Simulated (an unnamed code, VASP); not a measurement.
**GaN: VASP beside the unnamed code**

Wanted: the spread between two codes on one cell, functional and k mesh. The cell is taken from a series of runs on this material, whose earlier steps may have relaxed, scaled, displaced or heated it; both programs get it as it stands.

Main program and level: unnamed code; plane waves, with VASP 6.6.1 beside it; PBE.

### 1. Set-up

Symmetry: P6_3mc, No. 186, hexagonal system. The conventional cell has a = 3.107 Å, b = 3.107 Å, c = 5.064 Å, α = 90.00°, β = 90.00°, γ = 120.00°. N has 4 Ga at 1.90 to 1.91 Å nearest. Ga has 4 N at 1.90 to 1.91 Å nearest. Farther neighbours and most contacts between anions are not listed.

Structure file:

```cif
data_structure
_symmetry_space_group_name_H-M 'P 1'
_symmetry_Int_Tables_number 1
_cell_length_a 3.1072
_cell_length_b 3.1072
_cell_length_c 5.0638
_cell_angle_alpha 90.000
_cell_angle_beta 90.000
_cell_angle_gamma 120.000
_cell_volume 42.34
loop_
_atom_site_label
_atom_site_type_symbol
_atom_site_fract_x
_atom_site_fract_y
_atom_site_fract_z
_atom_site_occupancy
N1 N 0.33333 0.66667 0.37568 1
N2 N 0.66667 0.33333 0.87568 1
Ga3 Ga 0.33333 0.66667 0.99932 1
Ga4 Ga 0.66667 0.33333 0.49932 1
```

### 2. VASP: zone-centre phonons, PBE

Second derivatives magnify differences that forces hide, and they need a tight electronic threshold.

Lines of VASP's logs that name or quote its potential files are left out.

INCAR

```
SYSTEM = GaN
PREC = Accurate
ENCUT = 600
EDIFF = 1E-08
NELM = 120
ISMEAR = 0
SIGMA = 0.01
LREAL = .FALSE.
ALGO = Normal
GGA = PE
NBANDS = 24
LORBIT = 11
LWAVE = .FALSE.
LCHARG = .FALSE.
ISIF = 2
IBRION = 8
LEPSILON = .TRUE.
LASPH = .TRUE.
GGA_COMPAT = .FALSE.
EFERMI = MIDGAP
KPAR = 2
```

POSCAR

```
GaN
1.0
    3.1071916365      0.0000000000      0.0000000000
   -1.5535958182      2.6909068916      0.0000000000
    0.0000000000      0.0000000000      5.0637814932
N Ga
2 2
Direct
    0.3333333334      0.6666666668      0.3756774328
    0.6666666668      0.3333333334      0.8756774328
    0.3333333334      0.6666666668      0.9993225672
    0.6666666668      0.3333333334      0.4993225672
```

KPOINTS

```
Automatic mesh
0
Gamma
18 18 8
0 0 0
```

The projector-augmented-wave data sets are N and Ga_d (PBE family, release 64).

On the command line:

```
> mpirun -np 2 vasp_std
```

Numbers of over 12 decimals in the logs are rounded to 6 here.

What it wrote:

```text
[banner, memory and clock lines left out]
running    2 mpi-ranks, on    1 nodes
 distrk:  each k-point on    1 cores,    2 groups
 distr:  one band on    1 cores,    1 groups

 POSCAR found type information on POSCAR N Ga
 POSCAR found :  2 types and       4 ions
 LDA part: xc-table for (Slater+PW92), standard interpolation
 POSCAR, INCAR and KPOINTS ok, starting setup
 FFT: planning ... GRIDC
 FFT: planning ... GRID_SOFT
 FFT: planning ... GRID
 WAVECAR not read
 entering main loop
       N       E                     dE             d eps       ncg     rms          rms(c)
DAV:   1     0.291833473559E+03    0.29183E+03   -0.19647E+04  9616   0.312E+03
DAV:   2     0.652771517583E+01   -0.28531E+03   -0.27179E+03  9816   0.555E+02
DAV:   3    -0.272226232064E+02   -0.33750E+02   -0.33463E+02 10440   0.153E+02
DAV:   4    -0.282911519962E+02   -0.10685E+01   -0.10663E+01 11384   0.303E+01
DAV:   5    -0.283100492965E+02   -0.18897E-01   -0.18891E-01 10528   0.363E+00    0.113E+01
DAV:   6    -0.239044433617E+02    0.44056E+01   -0.12337E+01 15312   0.574E+01    0.302E+00
DAV:   7    -0.240433672992E+02   -0.13892E+00   -0.20032E+00  9616   0.115E+01    0.281E+00
DAV:   8    -0.240432490541E+02    0.11825E-03   -0.21335E-01 12544   0.827E+00    0.797E-01
DAV:   9    -0.240227410947E+02    0.20508E-01   -0.86849E-02 14840   0.550E+00    0.291E-01
DAV:  10    -0.240236470832E+02   -0.90599E-03   -0.63640E-03  9808   0.746E-01    0.106E-01
DAV:  11    -0.240236267159E+02    0.20367E-04   -0.85638E-04 13456   0.582E-01    0.162E-02
DAV:  12    -0.240236369980E+02   -0.10282E-04   -0.97087E-05 10672   0.113E-01    0.120E-02
DAV:  13    -0.240236379808E+02   -0.98279E-06   -0.12881E-05 13912   0.382E-02    0.335E-03
DAV:  14    -0.240236382600E+02   -0.27925E-06   -0.37554E-06 12320   0.155E-02    0.373E-03
DAV:  15    -0.240236382545E+02    0.54797E-08   -0.38868E-07 12096   0.760E-03    0.248E-04
DAV:  16    -0.240236382454E+02    0.90940E-08   -0.34157E-08  9984   0.163E-03
   1 F= -.24023638E+02 E0= -.24023638E+02  d E =0.000000E+00
 Linear response reoptimize wavefunctions to high precision
DAV:   1    -0.240236382404E+02    0.49977E-08   -0.25694E-09  6800   0.817E-04
DAV:   2    -0.240236382405E+02   -0.32742E-10   -0.35794E-10  5384   0.174E-04
 Linear response G [H, r] |phi>, progress :
  Direction:   1
       N       E                     dE             d eps       ncg     rms
RMM:   1    -0.922765714071E+02   -0.92277E+02    0.66261E+01 10816   0.362E+02
 LRF_COMMUTATOR internal error: the vector H(1)-e(1) S(1) |phi(0)> is not orthog
 onal to |phi(0)> (-1.048951422016678E-004,1.071365218763276E-014)
 LRF_COMMUTATOR internal error: the vector H(1)-e(1) S(1) |phi(0)> is not orthog
 onal to |phi(0)> (1.048951413243696E-004,-8.108097526715596E-015)
 LRF_COMMUTATOR internal error: the vector H(1)-e(1) S(1) |phi(0)> is not orthog
 onal to |phi(0)> (-1.037091306646531E-004,3.265443471178742E-014)
 LRF_COMMUTATOR internal error: the vector H(1)-e(1) S(1) |phi(0)> is not orthog
 onal to |phi(0)> (1.037091305261979E-004,9.867107131356079E-015)
 LRF_COMMUTATOR internal error: the vector H(1)-e(1) S(1) |phi(0)> is not orthog
 onal to |phi(0)> (-1.006181549924878E-004,-6.980527267330672E-015)
 LRF_COMMUTATOR internal error: the vector H(1)-e(1) S(1) |phi(0)> is not orthog
 onal to |phi(0)> (1.006181551276367E-004,1.051589371137140E-014)
 LRF_COMMUTATOR internal error: the vector H(1)-e(1) S(1) |phi(0)> is not orthog
 onal to |phi(0)> (-1.022533699613290E-004,5.537237335317968E-015)
 LRF_COMMUTATOR internal error: the vector H(1)-e(1) S(1) |phi(0)> is not orthog
 onal to |phi(0)> (1.022533705614947E-004,-9.211381657436846E-016)
 LRF_COMMUTATOR internal error: the vector H(1)-e(1) S(1) |phi(0)> is not orthog
 onal to |phi(0)> (-1.002606103303744E-004,-5.835609773185979E-015)
 LRF_COMMUTATOR internal error: the vector H(1)-e(1) S(1) |phi(0)> is not orthog
 onal to |phi(0)> (1.002606103153725E-004,2.586472702681419E-015)
RMM:   2    -0.858828125305E+02    0.63938E+01   -0.25870E+02 16101   0.877E+01
 LRF_COMMUTATOR internal error: the vector H(1)-e(1) S(1) |phi(0)> is not orthog
 onal to |phi(0)> (-1.048951421994820E-004,7.403799795469013E-015)
 LRF_COMMUTATOR internal error: the vector H(1)-e(1) S(1) |phi(0)> is not orthog
 onal to |phi(0)> (1.048951413206815E-004,-5.129577318463419E-015)
 LRF_COMMUTATOR internal error: the vector H(1)-e(1) S(1) |phi(0)> is not orthog
 onal to |phi(0)> (-1.037091306721402E-004,3.139849491518021E-014)
 LRF_COMMUTATOR internal error: the vector H(1)-e(1) S(1) |phi(0)> is not orthog
 onal to |phi(0)> (1.037091305298339E-004,4.392319841173276E-015)
 LRF_COMMUTATOR internal error: the vector H(1)-e(1) S(1) |phi(0)> is not orthog
 onal to |phi(0)> (-1.006181549811705E-004,5.745404152435185E-015)
 LRF_COMMUTATOR internal error: the vector H(1)-e(1) S(1) |phi(0)> is not orthog
 onal to |phi(0)> (1.006181551362218E-004,1.094610513341365E-014)
[...]
dielectric tensor                  component  1 :     5.368    -0.141     0.000
 Linear response to external field, progress :
  Direction:   2
       N       E                     dE             d eps       ncg     rms          rms(c)
RMM:   1    -0.808439926309E-01   -0.80844E-01    0.33425E+00 36616   0.959E+00
RMM:   2    -0.508688432101E+00   -0.42784E+00   -0.18351E-01 65051   0.228E+00    0.107E+00
[...]
RMM:   3    -0.234510296245E+00   -0.14188E-02   -0.18481E-03122274   0.344E-01    0.745E-02
RMM:   4    -0.236122167526E+00   -0.16119E-02   -0.54357E-04119838   0.152E-01    0.177E-02
RMM:   5    -0.236237708251E+00   -0.11554E-03   -0.25860E-05123224   0.422E-02    0.257E-03
RMM:   6    -0.236185954653E+00    0.51754E-04   -0.19668E-06124466   0.115E-02    0.144E-03
RMM:   7    -0.236153852077E+00    0.32103E-04   -0.17977E-07122061   0.333E-03    0.515E-04
RMM:   8    -0.236164711251E+00   -0.10859E-04   -0.66806E-08122332   0.121E-03    0.943E-05
RMM:   9    -0.236165838804E+00   -0.11276E-05   -0.23273E-08127650   0.388E-04    0.169E-05
RMM:  10    -0.236166026754E+00   -0.18795E-06   -0.34137E-08128905   0.121E-04    0.590E-06
RMM:  11    -0.236166083158E+00   -0.56404E-07   -0.78959E-09128863   0.480E-05    0.185E-06
RMM:  12    -0.236166083071E+00    0.87249E-10   -0.13513E-08128545   0.230E-05    0.995E-07
 first order change of Fermi-energy  -0.17667E+00
 force on displaced ion       1 direction 1 : -16.511   0.000  -0.000
 Born effective charge ion    1 direction 1 :  -2.581  -0.000  -0.000
 Linear response progress:
  Degree of freedom:   2/  4
       N       E                     dE             d eps       ncg     rms          rms(c)
RMM:   1    -0.255724473398E+00   -0.25572E+00    0.17549E-01 32783   0.362E+00
RMM:   2    -0.249389115443E+00    0.63354E-02   -0.22006E-02 21754   0.127E+00    0.153E-01
RMM:   3    -0.250016349665E+00   -0.62723E-03   -0.29225E-03 23156   0.444E-01    0.712E-02
RMM:   4    -0.251152207420E+00   -0.11359E-02   -0.66300E-04 24519   0.183E-01    0.201E-02
RMM:   5    -0.251360839568E+00   -0.20863E-03   -0.53237E-05 24846   0.544E-02    0.784E-03
RMM:   6    -0.251418895488E+00   -0.58056E-04    0.37737E-06 25665   0.171E-02    0.222E-03
RMM:   7    -0.251416839705E+00    0.20558E-05   -0.18694E-06 23767   0.563E-03    0.785E-04
RMM:   8    -0.251412041923E+00    0.47978E-05    0.13268E-07 24550   0.220E-03    0.258E-04
RMM:   9    -0.251411129858E+00    0.91207E-06    0.35836E-07 23835   0.938E-04    0.493E-05
RMM:  10    -0.251410818957E+00    0.31090E-06    0.35655E-08 25318   0.338E-04    0.170E-05
RMM:  11    -0.251410908678E+00   -0.89721E-07    0.62708E-08 26211   0.125E-04    0.605E-06
RMM:  12    -0.251410954790E+00   -0.46112E-07    0.42934E-08 24704   0.449E-05    0.208E-06
RMM:  13    -0.251410944723E+00    0.10067E-07    0.11077E-08 26339   0.224E-05    0.884E-07
RMM:  14    -0.251410948733E+00   -0.40094E-08    0.28364E-09 24358   0.141E-05    0.409E-07
 first order change of Fermi-energy  -0.17500E+00
 force on displaced ion       1 direction 3 :   0.000  -0.000 -21.659
 Born effective charge ion    1 direction 3 :   0.000  -0.000  -2.715
 Linear response progress:
  Degree of freedom:   3/  4
       N       E                     dE             d eps       ncg     rms          rms(c)
RMM:   1    -0.162309769100E+00   -0.16231E+00    0.29374E-01 83250   0.832E+00
RMM:   2    -0.159958852117E+00    0.23509E-02   -0.52015E-02118910   0.173E+00    0.585E-02
RMM:   3    -0.160016135784E+00   -0.57284E-04   -0.32846E-03124078   0.433E-01    0.362E-02
RMM:   4    -0.159744182980E+00    0.27195E-03   -0.26065E-04128002   0.138E-01    0.534E-03
RMM:   5    -0.159728100084E+00    0.16083E-04   -0.22016E-05132714   0.449E-02    0.252E-03
RMM:   6    -0.159724900242E+00    0.31998E-05   -0.33528E-06132286   0.172E-02    0.552E-04
RMM:   7    -0.159725959773E+00   -0.10595E-05   -0.60855E-06136136   0.709E-03    0.347E-04
RMM:   8    -0.159726675784E+00   -0.71601E-06   -0.13424E-06132746   0.314E-03    0.330E-05
RMM:   9    -0.159726682508E+00   -0.67238E-08   -0.92981E-07136553   0.152E-03    0.208E-05
RMM:  10    -0.159726657916E+00    0.24591E-07   -0.39019E-07134883   0.790E-04    0.742E-06
RMM:  11    -0.159726618462E+00    0.39455E-07   -0.42252E-07136211   0.441E-04    0.449E-06
RMM:  12    -0.159726528310E+00    0.90152E-07    0.57004E-08134942   0.260E-04    0.153E-06
RMM:  13    -0.159726519237E+00    0.90727E-08    0.10478E-07136084   0.160E-04    0.856E-07
RMM:  14    -0.159726511962E+00    0.72756E-08    0.12743E-07136486   0.103E-04    0.623E-07
RMM:  15    -0.159726513062E+00   -0.11005E-08    0.60910E-08134125   0.686E-05    0.311E-07
 first order change of Fermi-energy  -0.32382E+00
 force on displaced ion       3 direction 1 : -16.284   0.000  -0.000
 Born effective charge ion    3 direction 1 :   2.582  -0.000   0.000
 Linear response progress:
  Degree of freedom:   4/  4
       N       E                     dE             d eps       ncg     rms          rms(c)
RMM:   1    -0.178035397620E+00   -0.17804E+00    0.32272E-01 17071   0.850E+00
RMM:   2    -0.173162119691E+00    0.48733E-02   -0.50715E-02 23791   0.176E+00    0.945E-02
RMM:   3    -0.173209708856E+00   -0.47589E-04   -0.31611E-03 25529   0.458E-01    0.458E-02
RMM:   4    -0.172918777245E+00    0.29093E-03   -0.60163E-04 25947   0.148E-01    0.204E-02
RMM:   5    -0.172741612246E+00    0.17716E-03   -0.65707E-05 26090   0.627E-02    0.477E-03
RMM:   6    -0.172747482414E+00   -0.58702E-05   -0.19354E-05 25396   0.220E-02    0.293E-03
RMM:   7    -0.172751737652E+00   -0.42552E-05    0.25719E-05 26722   0.851E-03    0.792E-04
RMM:   8    -0.172756385860E+00   -0.46482E-05    0.85090E-06 25205   0.360E-03    0.167E-04
RMM:   9    -0.172756373715E+00    0.12145E-07    0.17273E-05 27764   0.157E-03    0.666E-05
RMM:  10    -0.172757661085E+00   -0.12874E-05    0.50837E-06 26317   0.658E-04    0.286E-05
RMM:  11    -0.172757599872E+00    0.61212E-07    0.54730E-06 26865   0.341E-04    0.751E-06
RMM:  12    -0.172758019557E+00   -0.41968E-06    0.14367E-06 24958   0.196E-04    0.308E-06
RMM:  13    -0.172758036898E+00   -0.17341E-07    0.13386E-06 27357   0.109E-04    0.190E-06
RMM:  14    -0.172758112919E+00   -0.76020E-07    0.67834E-07 27368   0.631E-05    0.644E-07
RMM:  15    -0.172758130156E+00   -0.17237E-07    0.43968E-07 27096   0.400E-05    0.711E-07
RMM:  16    -0.172758145974E+00   -0.15818E-07    0.28012E-07 26575   0.273E-05    0.639E-07
RMM:  17    -0.172758165129E+00   -0.19156E-07    0.82073E-08 22756   0.202E-05    0.104E-06
RMM:  18    -0.172758166913E+00   -0.17836E-08    0.64718E-08 24791   0.164E-05    0.484E-07
 first order change of Fermi-energy   0.17475E+00
 force on displaced ion       3 direction 3 :   0.000  -0.000 -24.056
 Born effective charge ion    3 direction 3 :  -0.000  -0.000   2.715
 Born effective charges drift removed
 Linear response finished
```

(Part 1 of 3 ends here.)

[Lines on the potential files, build, host, timing and source positions are cut from VASP's logs without a mark.]

[Logs are printed without paths, hosts, clocks, repeated set-up lines and the standing remarks that a program may print on its own settings, such as how far it seeks lower states.]

[Hosts, paths, dates, database ids (printed as entryN), source tags and the programs' standing remarks are cut or masked in the printed files.]

[VASP runs that did not converge can be left out without a line of their own.]
